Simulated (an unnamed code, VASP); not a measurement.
# FeSi2 (Linzhiite): VASP beside the unnamed code, part 2 of 2

One calculation is typed for both programs; each brings its own data sets and cutoff. How far apart do they land?

VASP 6.6.1 and the unnamed code.

So far: Starting point; the unnamed code: relaxation of cell and atoms, PBEsol.

### Step 3. VASP: relaxation of cell and atoms, PBEsol

Level of this step: PBEsol, spin-polarised from a ferromagnetic start (one magnetic atom a cell); plane waves and PAW (Fe, Si) (VASP).

The same cell, functional, mesh and smearing now go to VASP, with its own data sets and cutoff.

Lines of VASP's logs that name or quote its potential files are left out.

Input file INCAR:

```
SYSTEM = FeSi2
PREC = Accurate
ENCUT = 520
EDIFF = 1E-06
NELM = 100
ISMEAR = -1
SIGMA = 0.05
LREAL = .FALSE.
ALGO = Normal
GGA = PS
NBANDS = 15
ISPIN = 2
MAGMOM = 3 0 0
LMAXMIX = 4
LORBIT = 11
LWAVE = .FALSE.
LCHARG = .FALSE.
KPAR = 2
IBRION = 2
NSW = 60
ISIF = 3
EDIFFG = -0.01
```

Input file POSCAR:

```
FeSi2
1.0
    2.6960000000      0.0000000000      0.0000000000
    0.0000000000      2.6960000000      0.0000000000
    0.0000000000      0.0000000000      5.1470000000
Fe Si
1 2
Direct
    0.5000000000      0.5000000000      0.0000000000
    0.0000000000      0.0000000000      0.2717000000
    0.0000000000      0.0000000000      0.7283000000
```

Input file KPOINTS:

```
Automatic mesh
0
Gamma
8 8 5
0 0 0
```

Potentials, in the order of the species: Fe and Si (PBE family, release 64).

The run is started by

```
mpirun -np 2 vasp_std
```

Numbers of over 12 decimals in the logs are rounded to 6 here.

What it wrote:

```text
[banner, memory and clock lines left out]
running    2 mpi-ranks, on    1 nodes
 distrk:  each k-point on    1 cores,    2 groups
 distr:  one band on    1 cores,    1 groups

 POSCAR found type information on POSCAR FeSi
 POSCAR found :  2 types and       3 ions
|                                                                             |
|               ----> ADVICE to this user running VASP <----                  |
|                                                                             |
|     You enforced a specific xc type in the INCAR file but a different       |
|     [... a line on the potential file left out ...]
|     I HOPE YOU KNOW WHAT YOU ARE DOING!                                     |
|                                                                             |

 LDA part: xc-table for (Slater+PW92), standard interpolation
 POSCAR, INCAR and KPOINTS ok, starting setup
 FFT: planning ... GRIDC
 FFT: planning ... GRID_SOFT
 FFT: planning ... GRID
 WAVECAR not read
 entering main loop
       N       E                     dE             d eps       ncg     rms          rms(c)
DAV:   1     0.539847080007E+02    0.53985E+02   -0.67907E+03  2708   0.104E+03
DAV:   2    -0.197679488184E+02   -0.73753E+02   -0.65265E+02  2805   0.198E+02
DAV:   3    -0.228693332874E+02   -0.31014E+01   -0.29967E+01  3684   0.444E+01
DAV:   4    -0.229295406383E+02   -0.60207E-01   -0.60086E-01  3109   0.593E+00
DAV:   5    -0.229311316018E+02   -0.15910E-02   -0.15907E-02  3721   0.102E+00    0.191E+01
DAV:   6    -0.267585467408E+02   -0.38274E+01   -0.22508E+01  3507   0.983E+01    0.208E+01
DAV:   7    -0.219794036500E+02    0.47791E+01   -0.15420E+01  3630   0.870E+01    0.582E+00
DAV:   8    -0.219753512370E+02    0.40524E-02   -0.67888E-01  3428   0.840E+00    0.227E+00
DAV:   9    -0.219458074694E+02    0.29544E-01   -0.65016E-02  3767   0.464E+00    0.120E+00
DAV:  10    -0.219432279714E+02    0.25795E-02   -0.42461E-03  3370   0.532E-01    0.535E-01
DAV:  11    -0.219422305122E+02    0.99746E-03   -0.69580E-04  3485   0.216E-01    0.164E-01
DAV:  12    -0.219422337023E+02   -0.31901E-05   -0.14774E-04  3411   0.974E-02    0.700E-02
DAV:  13    -0.219422602182E+02   -0.26516E-04   -0.19102E-05  4011   0.698E-02    0.352E-02
DAV:  14    -0.219422771957E+02   -0.16977E-04   -0.22362E-05  3943   0.913E-02    0.190E-02
DAV:  15    -0.219422798389E+02   -0.26433E-05   -0.41831E-06  3544   0.281E-02    0.789E-03
DAV:  16    -0.219422810479E+02   -0.12089E-05   -0.84164E-07  1778   0.211E-02    0.590E-03
DAV:  17    -0.219422815199E+02   -0.47208E-06   -0.96107E-07  1747   0.166E-02
   1 F= -.21942282E+02 E0= -.21937153E+02  d E =-.219423E+02  mag=     0.0004
[...]
2 F= -.21935462E+02 E0= -.21930761E+02  d E =0.681950E-02  mag=    -0.0000
[...]
3 F= -.21951323E+02 E0= -.21946378E+02  d E =-.904153E-02  mag=    -0.0000
[...]
4 F= -.21951321E+02 E0= -.21946380E+02  d E =-.903963E-02  mag=     0.0000
[...]
5 F= -.21951355E+02 E0= -.21946412E+02  d E =-.333533E-04  mag=     0.0000
[...]
6 F= -.21951368E+02 E0= -.21946427E+02  d E =-.469875E-04  mag=    -0.0000
[...]
7 F= -.21951361E+02 E0= -.21946403E+02  d E =0.754824E-05  mag=    -0.0000
 trial-energy change:    0.000008  1 .order    0.000003   -0.000023    0.000030
 step:   0.2727(harm=  0.3664)  dis= 0.00013  next Energy=   -21.951372 (dE=-0.371E-05)
 bond charge predicted
       N       E                     dE             d eps       ncg     rms          rms(c)
DAV:   1    -0.219514144346E+02   -0.53504E-04   -0.52792E-04  3057   0.398E-01    0.671E-02
DAV:   2    -0.219515448418E+02   -0.13041E-03   -0.50671E-04  3564   0.605E-01    0.112E-01
DAV:   3    -0.219513714365E+02    0.17341E-03   -0.24821E-04  3504   0.435E-01    0.126E-02
DAV:   4    -0.219513709622E+02    0.47435E-06   -0.94732E-06  2798   0.235E-02
   8 F= -.21951371E+02 E0= -.21946424E+02  d E =-.282089E-05  mag=     0.0000
 curvature:  -0.20 expect dE=-0.341E-05 dE for cont linesearch -0.164E-05
 trial: gam= 0.00000 g(F)=  0.108E-06 g(S)=  0.171E-04 ort =-0.163E-04 (trialstep = 0.716E+00)
 search vector abs. value=  0.172E-04
 reached required accuracy - stopping structural energy minimisation
```

Parts of OUTCAR (step 3):

```text
ion  position               nearest neighbor table
   1  0.500  0.500  0.000-   2 2.36   3 2.36   2 2.36   3 2.36   2 2.36   3 2.36   2 2.36   3 2.36

  LATTYP: Found a simple tetragonal cell.
 ALAT       =     2.6960000000
 C/A-ratio  =     1.9091246291

 Subroutine GETGRP returns: Found 16 space group operations
 (whereof 16 operations were pure point group operations)

The static configuration has the point symmetry D_4h.

 Found     45 irreducible k-points:

   k-points           NKPTS =     45   k-points in BZ     NKDIM =     45   number of bands    NBANDS=     15

   dimension x,y,z NGX =    20 NGY =   20 NGZ =   40
   dimension x,y,z NGXF=    40 NGYF=   40 NGZF=   80

   ENCUT  =  520.0 eV  38.22 Ry    6.18 a.u.   5.01  5.01  9.57*2*pi/ulx,y,z

   NELECT =      16.0000    total number of electrons

 k-points in reciprocal lattice and weights: Automatic mesh
   0.00000000  0.00000000  0.00000000       0.003
   0.12500000  0.00000000  0.00000000       0.013
   0.25000000  0.00000000  0.00000000       0.013
   0.37500000  0.00000000  0.00000000       0.013
   0.50000000  0.00000000  0.00000000       0.006
   0.12500000  0.12500000  0.00000000       0.013
   0.25000000  0.12500000  0.00000000       0.025
   0.37500000  0.12500000  0.00000000       0.025
   0.50000000  0.12500000  0.00000000       0.013
[...]
0.50000000  0.37500000  0.40000000       0.025
   0.50000000  0.50000000  0.40000000       0.006

 average (electrostatic) potential at core
       1 -39.2178       2 -79.6208       3 -79.6208

 E-fermi :  10.0000

 spin component 1
 k-point     1 :       0.0000    0.0000    0.0000
  band No.  band energies     occupation
    ...
      4       6.4011      1.00000
      5       8.3488      1.00000
      6       8.5008      1.00000
      7       8.5008      1.00000
      8       9.3950      0.99999
      9      14.5782      0.00000
     10      14.5782      0.00000
     11      16.6119      0.00000
     12      17.1427      0.00000
     13      18.0270      0.00000
    ...

 k-point     2 :       0.1250    0.0000    0.0000
  band No.  band energies     occupation
    ...
      4       6.3706      1.00000
      5       8.2282      1.00000
      6       8.3133      1.00000
      7       8.5591      1.00000
      8       9.1243      1.00000
      9      12.2542      0.00000
     10      15.0097      0.00000
     11      16.2169      0.00000
     12      17.0013      0.00000
     13      17.6551      0.00000
    ...

 k-point     3 :       0.2500    0.0000    0.0000
  band No.  band energies     occupation
    ...
      4       5.7074      1.00000
      5       7.5415      1.00000
      6       7.9596      1.00000
      7       8.5726      1.00000
      8       8.7037      1.00000
      9      10.3256      0.00148
     10      13.8215      0.00000
     11      15.5006      0.00000
     12      16.1005      0.00000
     13      17.9100      0.00000
    ...

 k-point     4 :       0.3750    0.0000    0.0000
  band No.  band energies     occupation
    ...
      4       4.4761      1.00000
      5       6.6908      1.00000
      6       7.4379      1.00000
      7       8.1119      1.00000
      8       8.8541      1.00000
      9      10.0655      0.21257
     10      12.1182      0.00000
     11      13.1521      0.00000
     12      17.5515      0.00000
     13      17.9454      0.00000
    ...

 k-point     5 :       0.5000    0.0000    0.0000
  band No.  band energies     occupation
    ...
      4       5.5210      1.00000
      5       6.1980      1.00000
      6       6.8028      1.00000
      7       7.9395      1.00000
      8       8.9182      1.00000
      9      10.1174      0.08735
     10      11.5100      0.00000
     11      12.3072      0.00000
     12      17.9552      0.00000
     13      18.5976      0.00000
    ...

 k-point     6 :       0.1250    0.1250    0.0000
  band No.  band energies     occupation
    ...
      4       6.4040      1.00000
      5       7.9715      1.00000
      6       8.2538      1.00000
      7       8.6371      1.00000
      8       8.8338      1.00000
      9      12.1361      0.00000
     10      13.1334      0.00000
     11      15.9589      0.00000
     12      17.3347      0.00000
     13      17.7902      0.00000
    ...

  Total       -0.0216859     -0.0216859     -0.0110739      0.0000000      0.0000000      0.0000000
  in kB       -0.9468193     -0.9468193     -0.4834922      0.0000000      0.0000000      0.0000000
  external PRESSURE =      -0.7923769 kB  Pullay stress =       0.0000000 kB

  energy-cutoff  :      520.00
  volume of cell :       36.70
      direct lattice vectors                 reciprocal lattice vectors
     2.681034596  0.000000000  0.000000000     0.372990338 -0.000000000 -0.000000000
     0.000000000  2.681034596 -0.000000000    -0.000000000  0.372990338 -0.000000000
     0.000000000  0.000000000  5.105232170    -0.000000000  0.000000000  0.195877478

 POSITION                                       TOTAL-FORCE (eV/Angst)
 -----------------------------------------------------------------------------------
      1.34052      1.34052      0.00000        -0.000000      0.000000      0.000000
      0.00000      0.00000      1.38660        -0.000000      0.000000     -0.001059
      2.68103      0.00000      3.71863         0.000000     -0.000000      0.001059
 -----------------------------------------------------------------------------------
    total drift:                               -0.000000     -0.000000     -0.000000

  FREE ENERGIE OF THE ION-ELECTRON SYSTEM (eV)
  ---------------------------------------------------
  free  energy   TOTEN  =       -21.9513709622 eV

  energy  without entropy=      -21.9414762235  energy(sigma->0) =      -21.94642359

 reached required accuracy - stopping structural energy minimisation

 total charge
# of ion       s       p       d       tot
------------------------------------------
    1        0.469   0.706   6.711   7.885
    2        0.734   0.899   0.000   1.632
    3        0.734   0.899   0.000   1.632
--------------------------------------------------
tot          1.936   2.503   6.711  11.150

 magnetization (x)
# of ion       s       p       d       tot
------------------------------------------
    1        0.000   0.000   0.000   0.000
    2       -0.000  -0.000   0.000  -0.000
    3       -0.000  -0.000   0.000  -0.000
--------------------------------------------------
tot          0.000  -0.000   0.000   0.000

[... 2 further parts left out ...]
```

The moments of the start collapse, so the state is non-magnetic; other starts or orders were not tried.

### Step 4. Differences

Known differences besides the PAW data sets themselves: both relaxations stop at a tolerance, which leaves soft axes loose, and VASP keeps its plane-wave basis; the data sets hold 24 valence electrons in the unnamed code (default PAW (the set named soft_2) files) and 16 in VASP; the cutoff is 420 eV in the unnamed code and 520 eV in VASP; the unnamed code makes its cores anew for this functional, VASP keeps those of its PBE data sets; VASP leaves aspherical gradient terms in its spheres out (LASPH is not set), the unnamed code keeps them; the unnamed code adds a Pulay correction to the stress that steers its cell, VASP none. Total energies have different zeros and are not compared.

Both answers:

```
                                         quantity  unnamed  VASP  difference
                                      volume (Å³)   36.61  36.70     -0.22 %
edge a after relaxation, in the typed setting (Å)   2.679  2.681     -0.09 %
edge c after relaxation, in the typed setting (Å)   5.103  5.105     -0.05 %
```

The walks stopped with -0.01 GPa left in the unnamed code and -0.08 GPa in VASP; each walk ends within a tolerance, so the volume difference is uncertain by about these residues over the bulk modulus, most in soft cells.

### Step 5. The unnamed code: relaxation of cell and atoms, PBE

The relaxed volume is the usual yardstick between codes: its relative difference is about their pressure difference at one cell divided by the bulk modulus.

Input file input.yaml:

```yaml
crystal:
  lattice:
    - [2.696, 0.0, 0.0]
    - [0.0, 2.696, 0.0]
    - [0.0, 0.0, 5.147]
  atoms:
    - { symbol: Fe, position: [0.5, 0.5, 0.0], spin: 3.0 }
    - { symbol: Si, position: [0.0, 0.0, 0.2717] }
    - { symbol: Si, position: [0.0, 0.0, 0.7283] }
hamiltonian:
  xc: pbe
  pseudopotentials: { kind: paw }
magnetization:
  spin_polarized: true
kpoints:
  mp_grid: { grid: [8, 8, 5] }
scf:
  occupations: { method: fermi_dirac, width: 0.05 }
relax:
  f_tol: 0.01
  max_steps: 60
  cell: { stress_tol: 0.05 }
output:
  forces: true
  stress: true
```

The run is started by

```
dft run input.yaml --threads 4 --pin off --max-ram 9216MiB --backend cpu --events-out ev --progress --plain --runs-dir out
```

What it wrote:

```text
[...]
Crystal: 3 atoms, lattice volume = 37.411 Å³
Basis set: ecut = 420 eV, 757 PW (Γ), exchange–correlation on 40×40×72 points (8 copies of the dense FFT grid, shifted against one another)
Bands: 18, of which v1, the nominal top of the filled ones, is band 12 counted from 1 (11 counted from 0)
Symmetry: 16 space group operations
[...]
0.000000       0.000000       0.017535
  P = ⅓ Tr σ = 0.0175 GPa (0.175 kbar)
--- Relaxed structure (3 steps of the walk, 3 accepted, 1 SCFs on fresh bases) ---
[...]
cell:  # Å, volume = 37.5806 Å³
    - [2.705329, 0, 0.0]
    - [0, 2.705329, 0.0]
    - [0.0, 0.0, 5.134799]
  atoms:
    - { symbol: Fe, position: [0.5, 0.5, 0] }
    - { symbol: Si, position: [0, 0, 0.272065] }
    - { symbol: Si, position: [0, 0, 0.727935] }
[key lines of the parts left out:]
SCF converged after 11 iterations
Magnetization: 0.0000 μB (12.0000 up, 12.0000 down)
Free energy (F): -5753.251804 eV
Fermi energy:    14.091093 eV
```

The job ended after 4.5 s (4 threads of Intel Xeon Platinum 8488C (Sapphire Rapids), shared host; peak memory 0.4 GiB; 15 s of CPU time).

### Step 6. VASP: relaxation of cell and atoms, PBE

The same cell, functional, mesh and smearing now go to VASP, with its own data sets and cutoff.

Edit INCAR of step 3 so:

```diff
@@ -9,3 +9,3 @@
 ALGO = Normal
-GGA = PS
+GGA = PE
 NBANDS = 15
```

POSCAR is that of step 3.

KPOINTS is that of step 3.

The run is started by

```
mpirun -np 2 vasp_std
```

What it wrote:

```text
[banner, memory and clock lines left out]
running    2 mpi-ranks, on    1 nodes
[...]
LDA part: xc-table for (Slater+PW92), standard interpolation
 POSCAR, INCAR and KPOINTS ok, starting setup
[...]
entering main loop
       N       E                     dE             d eps       ncg     rms          rms(c)
DAV:   1     0.556495491344E+02    0.55650E+02   -0.67968E+03  2708   0.104E+03
DAV:   2    -0.179680562505E+02   -0.73618E+02   -0.65169E+02  2819   0.198E+02
DAV:   3    -0.210396353340E+02   -0.30716E+01   -0.29710E+01  3670   0.442E+01
DAV:   4    -0.210993069114E+02   -0.59672E-01   -0.59552E-01  3095   0.593E+00
[...]
DAV:  16    -0.202472170174E+02   -0.64756E-05   -0.62230E-06  4013   0.509E-02    0.989E-03
DAV:  17    -0.202472210437E+02   -0.40263E-05   -0.97944E-06  4062   0.635E-02    0.333E-03
DAV:  18    -0.202472216806E+02   -0.63692E-06   -0.16164E-06  2239   0.191E-02
   1 F= -.20247222E+02 E0= -.20241982E+02  d E =-.202472E+02  mag=     0.0001
[... from here on, the cycles between the ionic steps are left out ...]
   2 F= -.20247789E+02 E0= -.20242657E+02  d E =-.567613E-03  mag=     0.0000
   3 F= -.20248924E+02 E0= -.20243752E+02  d E =-.170195E-02  mag=     0.0000
   4 F= -.20248922E+02 E0= -.20243751E+02  d E =-.170078E-02  mag=     0.0000
   5 F= -.20249052E+02 E0= -.20243970E+02  d E =-.129205E-03  mag=     0.0000
   6 F= -.20249064E+02 E0= -.20243962E+02  d E =-.141926E-03  mag=    -0.0000
   7 F= -.20249080E+02 E0= -.20243988E+02  d E =-.157026E-04  mag=    -0.0000
 trial-energy change:   -0.000016  1 .order   -0.000013   -0.000030    0.000004
 step:   0.7618(harm=  0.7618)  dis= 0.00050  next Energy=   -20.249077 (dE=-0.131E-04)
 reached required accuracy - stopping structural energy minimisation
```

From OUTCAR (step 6):

```text
  Total       -0.0045895     -0.0045895     -0.0054301      0.0000000      0.0000000      0.0000000
  in kB       -0.1955333     -0.1955333     -0.2313461      0.0000000      0.0000000      0.0000000
  external PRESSURE =      -0.2074709 kB  Pullay stress =       0.0000000 kB

 POSITION                                       TOTAL-FORCE (eV/Angst)
 -----------------------------------------------------------------------------------
      1.35331      1.35331      5.13337        -0.000000     -0.000000      0.000000
     -0.00000      0.00000      1.39655        -0.000000     -0.000000      0.000583
     -0.00000      2.70662      3.73681         0.000000      0.000000     -0.000583
 -----------------------------------------------------------------------------------
    total drift:                               -0.000000      0.000000      0.000000

  FREE ENERGIE OF THE ION-ELECTRON SYSTEM (eV)
  ---------------------------------------------------
  free  energy   TOTEN  =       -20.2490800871 eV

  energy  without entropy=      -20.2388962850  energy(sigma->0) =      -20.24398819

 magnetization (x)
# of ion       s       p       d       tot
------------------------------------------
    1       -0.000  -0.000  -0.000  -0.000
    2        0.000   0.000   0.000   0.000
    3        0.000   0.000   0.000   0.000
--------------------------------------------------
tot          0.000   0.000  -0.000  -0.000

[... 2 parts as in an earlier step ...]

[... 2 further parts left out ...]
[key lines of the parts left out:]
E-fermi :   9.7904
```

### Step 7. Comparison

The two programs side by side:

```
                                         quantity  unnamed  VASP  difference
                                      volume (Å³)   37.58  37.61     -0.07 %
edge a after relaxation, in the typed setting (Å)   2.705  2.707     -0.05 %
edge c after relaxation, in the typed setting (Å)   5.135  5.133     +0.03 %
```

The walks stopped with 0.02 GPa left in the unnamed code and -0.02 GPa in VASP; each walk ends within a tolerance, so the volume difference is uncertain by about these residues over the bulk modulus, most in soft cells.

### Step 8. What came out

| Quantity | Value |
| --- | --- |
| difference in volume (relaxation of cell and atoms, PBEsol) | -0.22 % |
| difference in volume (relaxation of cell and atoms, PBE) | -0.067 % |

In words: The difference in volume is -0.22 % (relaxation of cell and atoms, PBEsol), within the 1.2 % picked in this series as the mark of a large difference, as far as the stopping tolerances let one tell. Differences of this kind measure data sets and numerical settings, not the functional's error against experiment.

[Lines on the potential files, build, host, timing and source positions are cut from VASP's logs without a mark.]

[Logs are printed without paths, hosts, clocks, repeated set-up lines and the standing remarks that a program may print on its own settings, such as how far it seeks lower states.]

[Hosts, paths, dates, database ids (printed as entryN), source tags and the programs' standing remarks are cut or masked in the printed files.]
